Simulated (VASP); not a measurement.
# Rb2PdCl4 (P4/mmm) in VASP: a series of runs

The runs below take Rb2PdCl4 through single point, with PBEsol.

Program: VASP 6.6.1. These are calculated values, not measurements. Logs are shortened: lines on timing, memory, paths and dates and some standing lists are left out, and cuts for length are marked.

### Step 1. The cell of the first run

It takes space group P4/mmm (No. 123, tetragonal). Conventional cell: a = 7.170 Å, b = 7.170 Å, c = 4.320 Å, α = 90.00°, β = 90.00°, γ = 90.00°. Within 4.4 Å of Rb (site symmetry mmm) lie 8 Cl at 3.34 Å and 4 Pd at 4.19 Å and 2 Rb at 4.32 Å. Pd (site symmetry 4/mmm) has 4 Cl at 2.30 Å within 3.0 Å. Within 3.0 Å of Cl (site symmetry m2m) lie 1 Pd at 2.30 Å.

### Step 2. Single point, PBEsol

Input file INCAR:

```
SYSTEM = Rb2PdCl4
ALGO     = Normal         ! electronic algorithm
EDIFF    = 1E-6           ! SCF threshold, eV
ENCUT    = 520            ! plane-wave cutoff, eV
GGA      = PS             ! functional
ISIF     = 2              ! what is computed and relaxed
ISMEAR   = 0              ! smearing method
LASPH    = .TRUE.         ! aspherical terms in the spheres
LCHARG   = .FALSE.        ! write CHGCAR
LREAL    = .FALSE.        ! projectors in reciprocal space
LWAVE    = .FALSE.        ! write WAVECAR
NBANDS   = 37             ! bands
NELM     = 100            ! most SCF steps
PREC     = Accurate       ! precision mode
SIGMA    = 0.02           ! smearing width, eV
```

Input file KPOINTS:

```
k-points
0
G
  4 4 6
  0 0 0
```

Input file POSCAR:

```
Rb2PdCl4
1.0
    7.1702145146      0.0000000000      0.0000000000
    0.0000000000      7.1702145146      0.0000000000
    0.0000000000      0.0000000000      4.3204275334
Rb Pd Cl
2 1 4
Direct
    0.0000000000      0.5000000000      0.5000000000
    0.5000000000      0.0000000000      0.5000000000
    0.0000000000      0.0000000000      0.0000000000
    0.2263782676      0.2263782676      0.0000000000
    0.7736217324      0.7736217324      0.0000000000
    0.7736217324      0.2263782676      0.0000000000
    0.2263782676      0.7736217324      0.0000000000
```

Potentials or basis: VASP PAW PBE potentials, release 64 (Rb_sv, Pd, Cl).

The run is started by

```bash
> cat potpaw_PBE.64/Rb_sv/POTCAR potpaw_PBE.64/Pd/POTCAR potpaw_PBE.64/Cl/POTCAR > POTCAR
> mpirun -np 1 vasp_std > vasp.out
```

OUTCAR:

```text
SYSTEM = Rb2PdCl4
   EDIFF = 1E-6
   ENCUT = 520
   GGA = PS
   ISIF = 2
   ISMEAR = 0
   LASPH = .TRUE.
   LREAL = .FALSE.
   NELM = 100
   PREC = Accurate

 ion  position               nearest neighbor table
   1  0.000  0.500  0.500-   4 3.34   5 3.34   6 3.34   7 3.34   4 3.34   5 3.34   6 3.34   7 3.34
                             3 4.19   3 4.19   3 4.19   3 4.19   2 5.07   2 5.07   2 5.07   2 5.07
   2  0.500  0.000  0.500-   4 3.34   5 3.34   6 3.34   7 3.34   4 3.34   5 3.34   6 3.34   7 3.34
                             3 4.19   3 4.19   3 4.19   3 4.19   1 5.07   1 5.07   1 5.07   1 5.07
   3  0.000  0.000  0.000-   4 2.30   5 2.30   6 2.30   7 2.30   1 4.19   2 4.19   1 4.19   2 4.19
                             1 4.19   1 4.19   2 4.19   2 4.19
   4  0.226  0.226  0.000-   3 2.30   2 3.34   1 3.34   1 3.34   2 3.34
   5  0.774  0.774  0.000-   3 2.30   2 3.34   1 3.34   1 3.34   2 3.34
   6  0.774  0.226  0.000-   3 2.30   2 3.34   1 3.34   1 3.34   2 3.34
   7  0.226  0.774  0.000-   3 2.30   2 3.34   1 3.34   1 3.34   2 3.34

  LATTYP: Found a simple tetragonal cell.
 ALAT       =     7.1702145146
 C/A-ratio  =     0.6025520610

  Lattice vectors:

 A1 = (   7.1702145146,   0.0000000000,   0.0000000000)
 A2 = (   0.0000000000,   7.1702145146,   0.0000000000)
 A3 = (   0.0000000000,   0.0000000000,   4.3204275334)

Analysis of symmetry for initial positions (statically):
=====================================================================
 Subroutine PRICEL returns:
 Original cell was already a primitive cell.

 Routine SETGRP: Setting up the symmetry group for a
 simple tetragonal supercell.

 Subroutine GETGRP returns: Found 16 space group operations
 (whereof 16 operations were pure point group operations)
 out of a pool of 16 trial point group operations.

The static configuration has the point symmetry D_4h.

Analysis of symmetry for dynamics (positions and initial velocities):
=====================================================================
 Subroutine PRICEL returns:
 Original cell was already a primitive cell.

 Routine SETGRP: Setting up the symmetry group for a
 simple tetragonal supercell.

 Subroutine GETGRP returns: Found 16 space group operations
 (whereof 16 operations were pure point group operations)
 out of a pool of 16 trial point group operations.

The dynamic configuration has the point symmetry D_4h.

 Subroutine INISYM returns: Found 16 space group operations
 (whereof 16 operations are pure point group operations),
 and found     1 'primitive' translations

----------------------------------------------------------------------------------------

                                     Primitive cell

  volume of cell :     222.1217

  direct lattice vectors                    reciprocal lattice vectors
     7.170214515  0.000000000  0.000000000     0.139465841  0.000000000  0.000000000
     0.000000000  7.170214515  0.000000000     0.000000000  0.139465841  0.000000000
     0.000000000  0.000000000  4.320427533     0.000000000  0.000000000  0.231458575

  length of vectors
     7.170214515  7.170214515  4.320427533     0.139465841  0.139465841  0.231458575

  position of ions in fractional coordinates (direct lattice)
     0.000000000  0.500000000  0.500000000
     0.500000000  0.000000000  0.500000000
     0.000000000  0.000000000  0.000000000
     0.226378268  0.226378268  0.000000000
     0.773621732  0.773621732  0.000000000
     0.773621732  0.226378268  0.000000000
     0.226378268  0.773621732  0.000000000

  ion indices of the primitive-cell ions
   primitive index   ion index
                 1           1
                 2           2
                 3           3
                 4           4
                 5           5
                 6           6
                 7           7

----------------------------------------------------------------------------------------

 KPOINTS: k-points

Automatic generation of k-mesh.
 Grid dimensions read from file:
 generate k-points for:    4    4    6

 Generating k-lattice:

  Cartesian coordinates                     Fractional coordinates (reciprocal lattice)
     0.034866460  0.000000000  0.000000000     0.250000000  0.000000000  0.000000000
     0.000000000  0.034866460  0.000000000     0.000000000  0.250000000  0.000000000
     0.000000000  0.000000000  0.038576429     0.000000000  0.000000000  0.166666667

  Length of vectors
     0.034866460  0.034866460  0.038576429

  Shift w.r.t. Gamma in fractional coordinates (k-lattice)
     0.000000000  0.000000000  0.000000000

 Subroutine IBZKPT returns following result:
 ===========================================

 Found     24 irreducible k-points:

 Following reciprocal coordinates:
            Coordinates               Weight
  0.000000  0.000000  0.000000      1.000000
  0.250000  0.000000  0.000000      4.000000
  0.500000  0.000000  0.000000      2.000000
  0.250000  0.250000  0.000000      4.000000
  0.500000  0.250000  0.000000      4.000000
  0.500000  0.500000  0.000000      1.000000
[... 16 lines left out ...]
  0.500000  0.250000  0.500000      4.000000
  0.500000  0.500000  0.500000      1.000000
   k-points           NKPTS =     24   k-points in BZ     NKDIM =     24   number of bands    NBANDS=     37
   number of dos      NEDOS =    301   number of ions     NIONS =      7
   total plane-waves  NPLWV =  93312
   dimension x,y,z NGX =    54 NGY =   54 NGZ =   32
   dimension x,y,z NGXF=   108 NGYF=  108 NGZF=   64
   ions per type =               2   1   4
   NGX,Y,Z   is equivalent  to a cutoff of  12.52, 12.52, 12.31 a.u.
   NGXF,Y,Z  is equivalent  to a cutoff of  25.04, 25.04, 24.63 a.u.
 SYSTEM =  Rb2PdCl4
   PREC   = accura    normal or accurate (medium, high low for compatibility)
   ISTART =      0    job   : 0-new  1-cont  2-samecut
   ICHARG =      2    charge: 1-file 2-atom 10-const
   ISPIN  =      1    spin polarized calculation?
   LNONCOLLINEAR =      F non collinear calculations
   LSORBIT =      F    spin-orbit coupling
   LASPH  =      T    aspherical Exc in radial PAW
   ENCUT  =  520.0 eV  38.22 Ry    6.18 a.u.  13.33 13.33  8.03*2*pi/ulx,y,z
   NELM   =    100;   NELMIN=  2; NELMDL= -5     # of ELM steps
   EDIFF  = 0.1E-05   stopping-criterion for ELM
   LREAL  =      F    real-space projection
   EDIFFG = 0.1E-04   stopping-criterion for IOM
   NSW    =      0    number of steps for IOM
   IBRION =     -1    ionic relax: 0-MD 1-quasi-New 2-CG
   NFREE  =      0    steps in history (QN), initial steepest desc. (CG)
   ISIF   =      2    stress and relaxation
   ISYM   =      2    0-nonsym 1-usesym 2-fastsym
   POTIM  = 0.5000    time-step for ionic-motion
   TEBEG  =    0.0;   TEEND  =   0.0 temperature during run
   PSTRESS=    0.0 pullay stress
   NELECT =      56.0000    total number of electrons
   NUPDOWN=      -1.0000    fix difference up-down
   EMIN   =  10.00;   EMAX   =-10.00  energy-range for DOS
   EFERMI =   0.00;   METHOD = LEGACY
   ISMEAR =     0;   SIGMA  =   0.02  broadening in eV -4-tet -1-fermi 0-gaus
   EFERMI_NEDOS =   21; number of points for ismear=-14 and -15
   IALGO  =     38    algorithm
   IMIX   =      4    mixing-type and parameters
     AMIX     =   0.40;   BMIX     =  1.00
     AMIX_MAG =   1.60;   BMIX_MAG =  1.00
  volume/ion in A,a.u.               =      31.73       214.14
  Fermi-wavevector in a.u.,A,eV,Ry     =   1.034206  1.954366 14.552555  1.069583
  Thomas-Fermi vector in A             =   2.168490
   LORBIT       =      0    0 simple, 1 ext, 2 COOP (PROOUT), +10 PAW based schemes
   GGA     = PS    functional components
   LHFCALC =     F    Hartree Fock is set to
   AEXX    =    0.0000 exact exchange contribution
   IVDW    =     0    specifies the selected vdW correction
   LEPSILON=     F    determine dielectric tensor
   LRPA    =     F    only Hartree local field effects (RPA)
 non-spin polarized calculation
 Gauss-broadening in eV      SIGMA  =   0.02
  energy-cutoff  :      520.00
  volume of cell :      222.12
 maximum number of plane-waves:      6036
 NGX is ok and might be reduce to    54
   NGX = 27   NGY = 27   NGZ = 17

 number of electron      56.0000000 magnetization

 Free energy of the ion-electron system (eV)
  ---------------------------------------------------
  ext. energy  EPLUGINS =         0.00000000
  ---------------------------------------------------
  free energy    TOTEN  =       -25.69566000 eV

  energy without entropy =      -25.69566000  energy(sigma->0) =      -25.69566000

 E-fermi :  -0.0468     XC(G=0):  -7.7890

 val. band max:       -0.2087712528   @ k =   0.5000   0.5000   0.0000
 cond. band min:       1.4327523629   @ k =   0.5000   0.5000   0.0000
 fundamental gap:      1.6415236157
 Fermi energy:        -0.0467723539

 k-point     1 :       0.0000    0.0000    0.0000
  band No.  band energies     occupation
      1     -25.0401      2.00000
      2     -25.0351      2.00000
      3     -14.4944      2.00000
      4     -14.0635      2.00000
      5     -14.0635      2.00000
      6     -13.9342      2.00000
[... 29 lines left out ...]
     36       7.3169      0.00000
     37       7.3604      0.00000

 k-point     2 :       0.2500    0.0000    0.0000
  band No.  band energies     occupation
      1     -25.0393      2.00000
      2     -25.0358      2.00000
      3     -14.4890      2.00000
      4     -14.0705      2.00000
      5     -14.0455      2.00000
      6     -13.9533      2.00000
[... 29 lines left out ...]
     36       7.2122      0.00000
     37       7.5957      0.00000
[... 838 lines left out ...]
     36       7.7964      0.00000
     37       7.9688      0.00000

 k-point    24 :       0.5000    0.5000    0.5000
  band No.  band energies     occupation
      1     -25.0244      2.00000
      2     -25.0244      2.00000
      3     -14.3927      2.00000
      4     -14.0231      2.00000
      5     -14.0231      2.00000
      6     -13.9839      2.00000
[... 29 lines left out ...]
     36       7.7689      0.00000
     37       7.9101      0.00000

------------------------ aborting loop because EDIFF is reached ----------------------------------------

  FORCE on cell =-STRESS in cart. coord.  units (eV):
  Direction    XX          YY          ZZ          XY          YZ          ZX
  --------------------------------------------------------------------------------------
  -------------------------------------------------------------------------------------
  Total       -0.0966935     -0.0966935      0.0201491      0.0000000      0.0000000     -0.0000000
  in kB       -0.6974558     -0.6974558      0.1453365      0.0000000      0.0000000     -0.0000000
  external PRESSURE =      -0.4165250 kB  Pullay stress =       0.0000000 kB

 VOLUME and BASIS-vectors are now :
 -----------------------------------------------------------------------------
  energy-cutoff  :      520.00
  volume of cell :      222.12
      direct lattice vectors                 reciprocal lattice vectors
     7.170214515  0.000000000  0.000000000     0.139465841  0.000000000  0.000000000
     0.000000000  7.170214515  0.000000000     0.000000000  0.139465841  0.000000000
     0.000000000  0.000000000  4.320427533     0.000000000  0.000000000  0.231458575

 POSITION                                       TOTAL-FORCE (eV/Angst)
 -----------------------------------------------------------------------------------
      0.00000      3.58511      2.16021         0.000000      0.000000      0.000000
      3.58511      0.00000      2.16021         0.000000      0.000000      0.000000
      0.00000      0.00000      0.00000         0.000000      0.000000      0.000000
      1.62318      1.62318      0.00000        -0.010551     -0.010551      0.000000
      5.54703      5.54703      0.00000         0.010551      0.010551     -0.000000
      5.54703      1.62318      0.00000         0.010551     -0.010551      0.000000
      1.62318      5.54703      0.00000        -0.010551      0.010551     -0.000000
 -----------------------------------------------------------------------------------
    total drift:                                0.000000     -0.000000     -0.000000

  FREE ENERGIE OF THE ION-ELECTRON SYSTEM (eV)
  ---------------------------------------------------
  free  energy   TOTEN  =       -25.6956599971 eV

  energy  without entropy=      -25.6956599971  energy(sigma->0) =      -25.69566000
```

Wall time 3.1 min (1 thread of AMD EPYC 7R13 (Zen 3), shared host); peak memory 0.37 GiB.

What came out:

* Free energy: -25.6957 eV
* Pressure: 0.0 GPa
* Largest force: 0.015 eV/Å
* Band gap on the k mesh: 1.64 eV

Forces on the atoms (eV/Å):
```
Rb   0.000  0.000  0.000
Rb   0.000  0.000  0.000
Pd   0.000  0.000  0.000
Cl  -0.011 -0.011  0.000
Cl   0.011  0.011  0.000
Cl   0.011 -0.011  0.000
Cl  -0.011  0.011  0.000
```

Caveat: the PAW data sets were made with another functional, which shifts forces and pressure a little. A k mesh can miss the band edges.

### Step 3. Single point, PBEsol

Input file INCAR:

```
SYSTEM = Rb2PdCl4
  PREC = Accurate
  ENCUT = 520
  EDIFF = 1E-6
  ISMEAR = 0
  SIGMA = 0.05
  LREAL = .FALSE.
  LASPH = .TRUE.
  NELM = 100
  ALGO = Normal
  ISIF = 2
  LWAVE = .FALSE.
  LCHARG = .FALSE.
  GGA = PS
  NBANDS = 37
```

Input file KPOINTS:

```
regular mesh
0
G
  4 4 6
  0 0 0
```

POSCAR is that of step 2.

Potentials or basis: VASP PAW PBE potentials, release 64 (Rb_sv, Pd, Cl).

The run is started by

```bash
> cat potpaw_PBE.64/Rb_sv/POTCAR potpaw_PBE.64/Pd/POTCAR potpaw_PBE.64/Cl/POTCAR > POTCAR
> mpirun -np 1 vasp_std > vasp.out
```

OUTCAR:

```text
SYSTEM = Rb2PdCl4
   PREC = Accurate
   ENCUT = 520
   EDIFF = 1E-6
   ISMEAR = 0
   LREAL = .FALSE.
   LASPH = .TRUE.
   NELM = 100
   ISIF = 2
   GGA = PS

 ion  position               nearest neighbor table
   1  0.000  0.500  0.500-   4 3.34   5 3.34   6 3.34   7 3.34   4 3.34   5 3.34   6 3.34   7 3.34
                             3 4.19   3 4.19   3 4.19   3 4.19   2 5.07   2 5.07   2 5.07   2 5.07
   2  0.500  0.000  0.500-   4 3.34   5 3.34   6 3.34   7 3.34   4 3.34   5 3.34   6 3.34   7 3.34
                             3 4.19   3 4.19   3 4.19   3 4.19   1 5.07   1 5.07   1 5.07   1 5.07
   3  0.000  0.000  0.000-   4 2.30   5 2.30   6 2.30   7 2.30   1 4.19   2 4.19   1 4.19   2 4.19
                             1 4.19   1 4.19   2 4.19   2 4.19
   4  0.226  0.226  0.000-   3 2.30   2 3.34   1 3.34   1 3.34   2 3.34
[... 1173 lines left out ...]
  external PRESSURE =      -0.4165250 kB  Pullay stress =       0.0000000 kB

 VOLUME and BASIS-vectors are now :
 -----------------------------------------------------------------------------
  energy-cutoff  :      520.00
  volume of cell :      222.12
      direct lattice vectors                 reciprocal lattice vectors
     7.170214515  0.000000000  0.000000000     0.139465841  0.000000000  0.000000000
     0.000000000  7.170214515  0.000000000     0.000000000  0.139465841  0.000000000
     0.000000000  0.000000000  4.320427533     0.000000000  0.000000000  0.231458575

 POSITION                                       TOTAL-FORCE (eV/Angst)
 -----------------------------------------------------------------------------------
      0.00000      3.58511      2.16021        -0.000000      0.000000     -0.000000
      3.58511      0.00000      2.16021        -0.000000      0.000000     -0.000000
      0.00000      0.00000      0.00000        -0.000000      0.000000     -0.000000
      1.62318      1.62318      0.00000        -0.010551     -0.010551      0.000000
      5.54703      5.54703      0.00000         0.010551      0.010551     -0.000000
      5.54703      1.62318      0.00000         0.010551     -0.010551      0.000000
      1.62318      5.54703      0.00000        -0.010551      0.010551     -0.000000
 -----------------------------------------------------------------------------------
    total drift:                                0.000000     -0.000000     -0.000000

  FREE ENERGIE OF THE ION-ELECTRON SYSTEM (eV)
  ---------------------------------------------------
  free  energy   TOTEN  =       -25.6956599971 eV

  energy  without entropy=      -25.6956599971  energy(sigma->0) =      -25.69566000
```

stdout:

```text
POSCAR found type information on POSCAR RbPdCl
 POSCAR found :  3 types and       7 ions
 scaLAPACK will be used
 -----------------------------------------------------------------------------
|                                                                             |
|                                                                             |
|     You enforced a specific xc type in the INCAR file but a different       |
|     I HOPE YOU KNOW WHAT YOU ARE DOING!                                     |
|                                                                             |
 -----------------------------------------------------------------------------

 LDA part: xc-table for (Slater+PW92), standard interpolation
 POSCAR, INCAR and KPOINTS ok, starting setup
 FFT: planning ... GRIDC
 FFT: planning ... GRID_SOFT
 FFT: planning ... GRID
 WAVECAR not read
 entering main loop
```

Wall time 3.1 min (1 thread of AMD EPYC 7R13 (Zen 3), shared host); peak memory 0.37 GiB.

Results:

| Property | Result |
| --- | --- |
| Free energy | -25.6957 eV |
| Pressure | 0.0 GPa |
| Largest force | 0.015 eV/Å |
| Band gap on the k mesh | 1.64 eV |

Forces in eV/Å, atoms in the order of the input:
```
Rb   0.000  0.000  0.000
Rb   0.000  0.000  0.000
Pd   0.000  0.000  0.000
Cl  -0.011 -0.011  0.000
Cl   0.011  0.011  0.000
Cl   0.011 -0.011  0.000
Cl  -0.011  0.011  0.000
```

Stress tensor (GPa, compression positive):
```
-0.07  0.00  0.00
 0.00 -0.07  0.00
 0.00  0.00  0.01
```

Caveat: the PAW data sets were made with another functional, which shifts forces and pressure a little.
